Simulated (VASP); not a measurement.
# La3In (Pm-3m) in VASP: notebook

One crystal, La3In, is run at these levels: PBEsol; tasks: electric field gradients.

All numbers are computed with VASP 6.6.1; they aren't measurements. Logs are shortened: lines on timing, memory, paths and dates and some standing lists are left out, and cuts for length are marked.

## Step 1: The cell of the first run

Symmetry: Pm-3m, No. 221, cubic system. Conventional cell: a = 5.102 Å, b = 5.102 Å, c = 5.102 Å, α = 90.00°, β = 90.00°, γ = 90.00°. Around La (site symmetry 4/mmm) lie 8 La at 3.61 Å and 4 In at 3.61 Å. In (site symmetry m-3m) is surrounded by 12 La at 3.61 Å.

## Step 2: Electric field gradients, PBEsol (volume scaled by 1.01, crystal datasets)

INCAR

```
SYSTEM = La3In
  ALGO = Normal
  EDIFF = 1E-8
  ENCUT = 520
  GGA = PS
  ISIF = 2
  ISMEAR = -1
  LASPH = .TRUE.
  LCHARG = .FALSE.
  LEFG = .TRUE.
  LREAL = .FALSE.
  LWAVE = .FALSE.
  NBANDS = 31
  NELM = 60
  PREC = Accurate
  SIGMA = 0.05
```

KPOINTS

```
k-points
0
G
  7 7 7
  0 0 0
```

POSCAR

```
La3In
1.0
    5.1022951407      0.0000000000      0.0000000000
    0.0000000000      5.1022951407      0.0000000000
    0.0000000000      0.0000000000      5.1022951407
La In
3 1
Direct
    0.0000000000      0.5000000000      0.5000000000
    0.5000000000      0.0000000000      0.5000000000
    0.5000000000      0.5000000000      0.0000000000
    0.0000000000      0.0000000000      0.0000000000
```

Potentials or basis: VASP PAW PBE potentials, release 64 (La, In_d).

Launch:

```bash
> cat potpaw_PBE.64/La/POTCAR potpaw_PBE.64/In_d/POTCAR > POTCAR
> mpirun -np 1 vasp_std > vasp.out
```

OUTCAR:

```text
SYSTEM = La3In
   EDIFF = 1E-8
   ENCUT = 520
   GGA = PS
   ISIF = 2
   ISMEAR = -1
   LASPH = .TRUE.
   LREAL = .FALSE.
   NELM = 60
   PREC = Accurate

 ion  position               nearest neighbor table
   1  0.000  0.500  0.500-   2 3.61   3 3.61   4 3.61   3 3.61   4 3.61   2 3.61   4 3.61   4 3.61
                             2 3.61   3 3.61   3 3.61   2 3.61
   2  0.500  0.000  0.500-   1 3.61   3 3.61   4 3.61   3 3.61   4 3.61   1 3.61   3 3.61   3 3.61
                             1 3.61   4 3.61   4 3.61   1 3.61
   3  0.500  0.500  0.000-   1 3.61   2 3.61   4 3.61   1 3.61   2 3.61   2 3.61   4 3.61   2 3.61
                             1 3.61   4 3.61   1 3.61   4 3.61
   4  0.000  0.000  0.000-   1 3.61   2 3.61   3 3.61   1 3.61   2 3.61   1 3.61   3 3.61   1 3.61
                             2 3.61   3 3.61   2 3.61   3 3.61

  LATTYP: Found a simple cubic cell.
 ALAT       =     5.1022951407

  Lattice vectors:

 A1 = (   5.1022951407,   0.0000000000,   0.0000000000)
 A2 = (   0.0000000000,   5.1022951407,   0.0000000000)
 A3 = (   0.0000000000,   0.0000000000,   5.1022951407)

Analysis of symmetry for initial positions (statically):
=====================================================================
 Subroutine PRICEL returns:
 Original cell was already a primitive cell.

 Routine SETGRP: Setting up the symmetry group for a
 simple cubic supercell.

 Subroutine GETGRP returns: Found 48 space group operations
 (whereof 48 operations were pure point group operations)
 out of a pool of 48 trial point group operations.

The static configuration has the point symmetry O_h .

Analysis of symmetry for dynamics (positions and initial velocities):
=====================================================================
 Subroutine PRICEL returns:
 Original cell was already a primitive cell.

 Routine SETGRP: Setting up the symmetry group for a
 simple cubic supercell.

 Subroutine GETGRP returns: Found 48 space group operations
 (whereof 48 operations were pure point group operations)
 out of a pool of 48 trial point group operations.

The dynamic configuration has the point symmetry O_h .

 Subroutine INISYM returns: Found 48 space group operations
 (whereof 48 operations are pure point group operations),
 and found     1 'primitive' translations

----------------------------------------------------------------------------------------

                                     Primitive cell

  volume of cell :     132.8302

  direct lattice vectors                    reciprocal lattice vectors
     5.102295141  0.000000000  0.000000000     0.195990230  0.000000000  0.000000000
     0.000000000  5.102295141  0.000000000     0.000000000  0.195990230  0.000000000
     0.000000000  0.000000000  5.102295141     0.000000000  0.000000000  0.195990230

  length of vectors
     5.102295141  5.102295141  5.102295141     0.195990230  0.195990230  0.195990230

  position of ions in fractional coordinates (direct lattice)
     0.000000000  0.500000000  0.500000000
     0.500000000  0.000000000  0.500000000
     0.500000000  0.500000000  0.000000000
     0.000000000  0.000000000  0.000000000

  ion indices of the primitive-cell ions
   primitive index   ion index
                 1           1
                 2           2
                 3           3
                 4           4

----------------------------------------------------------------------------------------

 KPOINTS: k-points

Automatic generation of k-mesh.
 Grid dimensions read from file:
 generate k-points for:    7    7    7

 Generating k-lattice:

  Cartesian coordinates                     Fractional coordinates (reciprocal lattice)
     0.027998604  0.000000000  0.000000000     0.142857143  0.000000000  0.000000000
     0.000000000  0.027998604  0.000000000     0.000000000  0.142857143  0.000000000
     0.000000000  0.000000000  0.027998604     0.000000000  0.000000000  0.142857143

  Length of vectors
     0.027998604  0.027998604  0.027998604

  Shift w.r.t. Gamma in fractional coordinates (k-lattice)
     0.000000000  0.000000000  0.000000000

 Subroutine IBZKPT returns following result:
 ===========================================

 Found     20 irreducible k-points:

 Following reciprocal coordinates:
            Coordinates               Weight
  0.000000  0.000000  0.000000      1.000000
  0.142857  0.000000  0.000000      6.000000
  0.285714  0.000000  0.000000      6.000000
  0.428571  0.000000  0.000000      6.000000
  0.142857  0.142857  0.000000     12.000000
  0.285714  0.142857  0.000000     24.000000
[... 12 lines left out ...]
  0.428571  0.428571  0.285714     24.000000
  0.428571  0.428571  0.428571      8.000000
   k-points           NKPTS =     20   k-points in BZ     NKDIM =     20   number of bands    NBANDS=     31
   number of dos      NEDOS =    301   number of ions     NIONS =      4
   total plane-waves  NPLWV =  64000
   dimension x,y,z NGX =    40 NGY =   40 NGZ =   40
   dimension x,y,z NGXF=    80 NGYF=   80 NGZF=   80
   ions per type =               3   1
   NGX,Y,Z   is equivalent  to a cutoff of  13.03, 13.03, 13.03 a.u.
   NGXF,Y,Z  is equivalent  to a cutoff of  26.07, 26.07, 26.07 a.u.
 SYSTEM =  La3In
   PREC   = accura    normal or accurate (medium, high low for compatibility)
   ISTART =      0    job   : 0-new  1-cont  2-samecut
   ICHARG =      2    charge: 1-file 2-atom 10-const
   ISPIN  =      1    spin polarized calculation?
   LNONCOLLINEAR =      F non collinear calculations
   LSORBIT =      F    spin-orbit coupling
   LASPH  =      T    aspherical Exc in radial PAW
   ENCUT  =  520.0 eV  38.22 Ry    6.18 a.u.   9.49  9.49  9.49*2*pi/ulx,y,z
   NELM   =     60;   NELMIN=  2; NELMDL= -5     # of ELM steps
   EDIFF  = 0.1E-07   stopping-criterion for ELM
   LREAL  =      F    real-space projection
   EDIFFG = 0.1E-06   stopping-criterion for IOM
   NSW    =      0    number of steps for IOM
   IBRION =     -1    ionic relax: 0-MD 1-quasi-New 2-CG
   NFREE  =      0    steps in history (QN), initial steepest desc. (CG)
   ISIF   =      2    stress and relaxation
   ISYM   =      2    0-nonsym 1-usesym 2-fastsym
   POTIM  = 0.5000    time-step for ionic-motion
   TEBEG  =    0.0;   TEEND  =   0.0 temperature during run
   PSTRESS=    0.0 pullay stress
   NELECT =      46.0000    total number of electrons
   NUPDOWN=      -1.0000    fix difference up-down
   EMIN   =  10.00;   EMAX   =-10.00  energy-range for DOS
   EFERMI =   0.00;   METHOD = LEGACY
   ISMEAR =    -1;   SIGMA  =   0.05  broadening in eV -4-tet -1-fermi 0-gaus
   EFERMI_NEDOS =   21; number of points for ismear=-14 and -15
   IALGO  =     38    algorithm
   IMIX   =      4    mixing-type and parameters
     AMIX     =   0.40;   BMIX     =  1.00
     AMIX_MAG =   1.60;   BMIX_MAG =  1.00
  volume/ion in A,a.u.               =      33.21       224.10
  Fermi-wavevector in a.u.,A,eV,Ry     =   1.149640  2.172505 17.982441  1.321672
  Thomas-Fermi vector in A             =   2.286308
   LORBIT       =      0    0 simple, 1 ext, 2 COOP (PROOUT), +10 PAW based schemes
   GGA     = PS    functional components
   LHFCALC =     F    Hartree Fock is set to
   AEXX    =    0.0000 exact exchange contribution
   IVDW    =     0    specifies the selected vdW correction
   LEPSILON=     F    determine dielectric tensor
   LRPA    =     F    only Hartree local field effects (RPA)
 non-spin polarized calculation
  energy-cutoff  :      520.00
  volume of cell :      132.83
 maximum number of plane-waves:      3695
 NGX is ok and might be reduce to    40
   NGX = 19   NGY = 19   NGZ = 19

 number of electron      45.9999988 magnetization

 Free energy of the ion-electron system (eV)
  ---------------------------------------------------
  ext. energy  EPLUGINS =         0.00000000
  ---------------------------------------------------
  free energy    TOTEN  =       -20.25917260 eV

  energy without entropy =      -20.21134135  energy(sigma->0) =      -20.23525697

 E-fermi :   7.8548     XC(G=0):  -9.9650

 val. band max:        7.8462747809   @ k =   0.4286   0.4286   0.1429
 cond. band min:       7.8553357933   @ k =   0.4286   0.2857   0.2857
 fundamental gap:      0.0090610124
 Fermi energy:         7.8547544257

 k-point     1 :       0.0000    0.0000    0.0000
  band No.  band energies     occupation
      1     -25.0013      2.00000
      2     -24.7031      2.00000
      3     -24.7031      2.00000
      4      -9.2016      2.00000
      5      -9.2016      2.00000
      6      -9.2016      2.00000
[... 23 lines left out ...]
     30       9.7093      0.00000
     31       9.7480      0.00000

 k-point     2 :       0.1429    0.0000    0.0000
  band No.  band energies     occupation
      1     -24.9885      2.00000
      2     -24.7164      2.00000
      3     -24.7029      2.00000
      4      -9.1701      2.00000
      5      -9.1701      2.00000
      6      -9.1534      2.00000
[... 23 lines left out ...]
     30       9.7118      0.00000
     31       9.7163      0.00000

 k-point     3 :       0.2857    0.0000    0.0000
  band No.  band energies     occupation
      1     -24.9538      2.00000
      2     -24.7523      2.00000
      3     -24.7023      2.00000
      4      -9.0877      2.00000
      5      -9.0877      2.00000
      6      -9.0130      2.00000
[... 23 lines left out ...]
     30       9.6644      0.00000
     31       9.6666      0.00000

 k-point     4 :       0.4286    0.0000    0.0000
  band No.  band energies     occupation
      1     -24.9122      2.00000
      2     -24.7949      2.00000
      3     -24.7019      2.00000
      4      -9.0016      2.00000
      5      -9.0016      2.00000
      6      -8.7967      2.00000
[... 499 lines left out ...]
     30       9.6252      0.00000
     31       9.6392      0.00000

 k-point    19 :       0.4286    0.4286    0.2857
  band No.  band energies     occupation
      1     -24.8238      2.00000
      2     -24.7964      2.00000
      3     -24.7840      2.00000
      4      -9.4924      2.00000
      5      -9.0761      2.00000
      6      -8.9650      2.00000
[... 23 lines left out ...]
     30       9.6243      0.00000
     31       9.6828      0.00000

 k-point    20 :       0.4286    0.4286    0.4286
  band No.  band energies     occupation
      1     -24.8108      2.00000
      2     -24.7958      2.00000
      3     -24.7958      2.00000
      4      -9.6083      2.00000
      5      -9.0739      2.00000
      6      -9.0646      2.00000
[... 23 lines left out ...]
     30       9.5591      0.00000
     31       9.5710      0.00000

------------------------ aborting loop because EDIFF is reached ----------------------------------------

  FORCE on cell =-STRESS in cart. coord.  units (eV):
  Direction    XX          YY          ZZ          XY          YZ          ZX
  --------------------------------------------------------------------------------------
  -------------------------------------------------------------------------------------
  Total       -2.4688768     -2.4688768     -2.4688768      0.0000000      0.0000000      0.0000000
  in kB      -29.7792165    -29.7792165    -29.7792165      0.0000000      0.0000000      0.0000000
  external PRESSURE =     -29.7792165 kB  Pullay stress =       0.0000000 kB

 VOLUME and BASIS-vectors are now :
 -----------------------------------------------------------------------------
  energy-cutoff  :      520.00
  volume of cell :      132.83
      direct lattice vectors                 reciprocal lattice vectors
     5.102295141  0.000000000  0.000000000     0.195990230  0.000000000  0.000000000
     0.000000000  5.102295141  0.000000000     0.000000000  0.195990230  0.000000000
     0.000000000  0.000000000  5.102295141     0.000000000  0.000000000  0.195990230

 POSITION                                       TOTAL-FORCE (eV/Angst)
 -----------------------------------------------------------------------------------
      0.00000      2.55115      2.55115         0.000000      0.000000      0.000000
      2.55115      0.00000      2.55115         0.000000      0.000000      0.000000
      2.55115      2.55115      0.00000         0.000000      0.000000      0.000000
      0.00000      0.00000      0.00000         0.000000      0.000000      0.000000
 -----------------------------------------------------------------------------------
    total drift:                                0.000000     -0.000000     -0.000000

  FREE ENERGIE OF THE ION-ELECTRON SYSTEM (eV)
  ---------------------------------------------------
  free  energy   TOTEN  =       -20.2591725994 eV

  energy  without entropy=      -20.2113413455  energy(sigma->0) =      -20.23525697

 Electric field gradients (V/A^2)
---------------------------------------------------------------------
 ion       V_xx      V_yy      V_zz      V_xy      V_xz      V_yz
---------------------------------------------------------------------
   1     129.078   -64.539   -64.539     0.000     0.000     0.000
   2     -64.539   129.078   -64.539     0.000     0.000     0.000
   3     -64.539   -64.539   129.078    -0.000    -0.000     0.000
   4      -0.000    -0.000     0.000     0.000     0.000     0.000
---------------------------------------------------------------------

 Electric field gradients after diagonalization (V/A^2)
 (convention: |V_zz| > |V_xx| > |V_yy|)
----------------------------------------------------------------------
 ion       V_xx      V_yy      V_zz     asymmetry (V_yy - V_xx)/ V_zz
----------------------------------------------------------------------
   1     -64.539   -64.539   129.078       0.000
   2     -64.539   -64.539   129.078       0.000
   3     -64.539   -64.539   129.078       0.000
   4      -0.000    -0.000     0.000       0.176
----------------------------------------------------------------------

           NMR quadrupolar parameters

 Cq : quadrupolar parameter    Cq=e*Q*V_zz/h
 eta: asymmetry parameters     (V_yy - V_xx)/ V_zz
 Q  : nuclear electric quadrupole moment in mb (millibarn)
----------------------------------------------------------------------
 ion       Cq(MHz)       eta       Q (mb)
----------------------------------------------------------------------
   1       0.312       0.000       1.000
   2       0.312       0.000       1.000
   3       0.312       0.000       1.000
   4       0.000       0.176       1.000
----------------------------------------------------------------------
```

It took 3.1 min on 1 thread of Intel Xeon Platinum 8259CL at 2.50GHz (Skylake/Cascade Lake), shared host; peak memory 0.29 GiB.

Results:

- Free energy: -20.2592 eV
- Pressure: -3.0 GPa
- Band gap on the k mesh: none (metal or under the smearing width)

Levels at points of the mesh, in eV from the Fermi level:
```tsv
k point	band 20	band 21	band 22	band 23	band 24	band 25	band 26	band 27
(0.00, 0.00, 0.00)	-0.88	-0.88	-0.83	-0.83	-0.83	0.82	0.82	0.82
```

Electric field gradients, principal values (V/Å²):
| atom | Vxx | Vyy | Vzz |
| --- | --- | --- | --- |
| 1 La | -64.539 | -64.539 | 129.078 |
| 2 La | -64.539 | -64.539 | 129.078 |
| 3 La | -64.539 | -64.539 | 129.078 |
| 4 In | 0.000 | 0.000 | 0.000 |

Caveat: the PAW data sets were made with another functional, which shifts forces and pressure a little.

[end of part 1 of 3]
